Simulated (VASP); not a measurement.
# LuBi (Fm-3m) in VASP: a series of runs, part 2 of 2

VASP 6.6.1.

## 4. Single point, LDA

This run uses another cell than the first one, of 11.94 Å³/atom.

INCAR

```
ALGO = Normal
EDIFF = 1E-7
ENCUT = 520
GGA = CA
ISIF = 2
ISMEAR = -1
LASPH = True
LCHARG = False
LREAL = False
LWAVE = False
NBANDS = 27
NELM = 100
PREC = Accurate
SIGMA = 0.05
```

KPOINTS

```
k-points
0
Gamma
  10 10 10
```

POSCAR

```
LuBi
1.0
    0.0000000000      2.2855488196      2.2855488196
    2.2855488196      0.0000000000      2.2855488196
    2.2855488196      2.2855488196      0.0000000000
Lu Bi
1 1
Direct
    0.5000000000      0.5000000000      0.5000000000
    0.0000000000      0.0000000000      0.0000000000
```

Potentials or basis: VASP PAW PBE potentials, release 64 (Lu, Bi_d).

The run is started by

```
> cat potpaw_PBE.64/Lu/POTCAR potpaw_PBE.64/Bi_d/POTCAR > POTCAR
> mpirun -np 1 vasp_std > vasp.out
```

OUTCAR:

```text
EDIFF = 1E-7
   ENCUT = 520
   GGA = CA
   ISIF = 2
   ISMEAR = -1
   LASPH = True
   LREAL = False
   NELM = 100
   PREC = Accurate

 ion  position               nearest neighbor table
   1  0.500  0.500  0.500-   2 2.29   2 2.29   2 2.29   2 2.29   2 2.29   2 2.29
   2  0.000  0.000  0.000-   1 2.29   1 2.29   1 2.29   1 2.29   1 2.29   1 2.29

  LATTYP: Found a face centered cubic cell.
 ALAT       =     4.5710976392

  Lattice vectors:

 A1 = (   0.0000000000,   2.2855488196,   2.2855488196)
 A2 = (   2.2855488196,   0.0000000000,   2.2855488196)
 A3 = (   2.2855488196,   2.2855488196,   0.0000000000)

Analysis of symmetry for initial positions (statically):
=====================================================================
 Subroutine PRICEL returns:
 Original cell was already a primitive cell.

 Routine SETGRP: Setting up the symmetry group for a
 face centered cubic supercell.

 Subroutine GETGRP returns: Found 48 space group operations
 (whereof 48 operations were pure point group operations)
 out of a pool of 48 trial point group operations.

The static configuration has the point symmetry O_h .

Analysis of symmetry for dynamics (positions and initial velocities):
=====================================================================
 Subroutine PRICEL returns:
 Original cell was already a primitive cell.

 Routine SETGRP: Setting up the symmetry group for a
 face centered cubic supercell.

 Subroutine GETGRP returns: Found 48 space group operations
 (whereof 48 operations were pure point group operations)
 out of a pool of 48 trial point group operations.

The dynamic configuration has the point symmetry O_h .

 Subroutine INISYM returns: Found 48 space group operations
 (whereof 48 operations are pure point group operations),
 and found     1 'primitive' translations

[... 109 lines left out ...]
   ISMEAR =    -1;   SIGMA  =   0.05  broadening in eV -4-tet -1-fermi 0-gaus
   EFERMI_NEDOS =   21; number of points for ismear=-14 and -15
   IALGO  =     38    algorithm
   IMIX   =      4    mixing-type and parameters
     AMIX     =   0.40;   BMIX     =  1.00
     AMIX_MAG =   1.60;   BMIX_MAG =  1.00
  volume/ion in A,a.u.               =      11.94        80.57
  Fermi-wavevector in a.u.,A,eV,Ry     =   1.944290  3.674175 51.433597  3.780263
  Thomas-Fermi vector in A             =   2.973270
   LORBIT       =      0    0 simple, 1 ext, 2 COOP (PROOUT), +10 PAW based schemes
   GGA     = CA    functional components
   LHFCALC =     F    Hartree Fock is set to
   AEXX    =    0.0000 exact exchange contribution
   IVDW    =     0    specifies the selected vdW correction
   LEPSILON=     F    determine dielectric tensor
   LRPA    =     F    only Hartree local field effects (RPA)
 non-spin polarized calculation
  energy-cutoff  :      520.00
  volume of cell :       23.88
 maximum number of plane-waves:       656
   NGX = 13   NGY = 13   NGZ = 13

 number of electron      40.0000005 magnetization

 Free energy of the ion-electron system (eV)
  ---------------------------------------------------
  ext. energy  EPLUGINS =         0.00000000
  ---------------------------------------------------
  free energy    TOTEN  =         4.94237582 eV

  energy without entropy =        4.94465924  energy(sigma->0) =        4.94351753

 E-fermi :  16.1270     XC(G=0): -16.1254

 val. band max:       16.0240585640   @ k =   0.1000   0.0000   0.0000
 cond. band min:      16.2307943857   @ k =   0.0000   0.0000   0.0000
 fundamental gap:      0.2067358218
 Fermi energy:        16.1270346929

 k-point     1 :       0.0000    0.0000    0.0000
  band No.  band energies     occupation
      1     -40.3619      2.00000
      2     -11.4817      2.00000
      3     -11.4817      2.00000
      4     -11.4817      2.00000
      5      -9.3667      2.00000
      6      -9.3667      2.00000
[... 709 lines left out ...]
     26      29.4060      0.00000
     27      30.0069      0.00000

 [... further k-points ...]

------------------------ aborting loop because EDIFF is reached ----------------------------------------

  FORCE on cell =-STRESS in cart. coord.  units (eV):
  Direction    XX          YY          ZZ          XY          YZ          ZX
  --------------------------------------------------------------------------------------
  -------------------------------------------------------------------------------------
  Total       51.9424950     51.9424950     51.9424950      0.0000000      0.0000000     -0.0000000
  in kB     3485.2335534   3485.2335534   3485.2335534      0.0000000      0.0000000     -0.0000000
  external PRESSURE =    3485.2335534 kB  Pullay stress =       0.0000000 kB

 VOLUME and BASIS-vectors are now :
 -----------------------------------------------------------------------------
  energy-cutoff  :      520.00
  volume of cell :       23.88
      direct lattice vectors                 reciprocal lattice vectors
     0.000000000  2.285548820  2.285548820    -0.218765837  0.218765837  0.218765837
     2.285548820  0.000000000  2.285548820     0.218765837 -0.218765837  0.218765837
     2.285548820  2.285548820  0.000000000     0.218765837  0.218765837 -0.218765837

 POSITION                                       TOTAL-FORCE (eV/Angst)
 -----------------------------------------------------------------------------------
      2.28555      2.28555      2.28555         0.000000      0.000000      0.000000
      0.00000      0.00000      0.00000        -0.000000     -0.000000     -0.000000
 -----------------------------------------------------------------------------------
    total drift:                                0.000000     -0.000000      0.000000

  FREE ENERGIE OF THE ION-ELECTRON SYSTEM (eV)
  ---------------------------------------------------
  free  energy   TOTEN  =         4.9423758159 eV

  energy  without entropy=        4.9446592447  energy(sigma->0) =        4.94351753
```

stdout:

```text
POSCAR found type information on POSCAR LuBi
 POSCAR found :  2 types and       2 ions
 scaLAPACK will be used
 -----------------------------------------------------------------------------
|                                                                             |
|                                                                             |
|     You enforced a specific xc type in the INCAR file but a different       |
|     I HOPE YOU KNOW WHAT YOU ARE DOING!                                     |
|                                                                             |
 -----------------------------------------------------------------------------

 LDA part: xc-table for (Slater(with rela. corr.)+CA(PZ))
 , standard interpolation
 POSCAR, INCAR and KPOINTS ok, starting setup
 FFT: planning ... GRIDC
 FFT: planning ... GRID_SOFT
 FFT: planning ... GRID
 WAVECAR not read
 entering main loop
```

Wall time 15 s (1 thread of AMD EPYC 9R45 (Zen 5), shared host); peak memory 0.13 GiB.

What came out:

```yaml
Free_energy: 4.9424 eV
Pressure: 348.5 GPa
Band_gap_on_the_k_mesh: zero (bands 20 and 21 overlap by 2.52 eV)
```

Caveat: the cell stands under pressure; the PAW data sets were made with another functional, which shifts forces and pressure a little; spin-orbit coupling is left out, which moves the levels of the heavy elements.

## 5. Summary

```csv
task,cell,gap on the mesh (eV),pressure (GPa)
relaxation of the atoms,"atoms relaxed from a = 4.387 Å, angles 60.0°, 2 atoms",none,-3.8
relaxation of the atoms,"atoms relaxed from a = 4.235 Å, angles 60.0°, 2 atoms",none,2.8
single point,"a = 3.232 Å, angles 60.0°, 2 atoms",none,348.5
```

Alike in all rows: level LDA; potentials or basis VASP PAW PBE potentials, release 64 (Lu, Bi_d); no spin polarisation; k mesh 10 × 10 × 10; cutoff (eV) 520; smearing fermi-dirac 0.05 eV.

Caveats: the PAW data sets were made with another functional, which shifts forces and pressure a little; spin-orbit coupling is left out, which moves the levels of the heavy elements; the relaxation stopped at its first step, so nothing moved (at least some runs); the cell stands under pressure (at least some runs).

Absolute energies hang on the potentials; compare differences alone.

The gap in the log of VASP goes by the Fermi energy; the results here count the filled bands.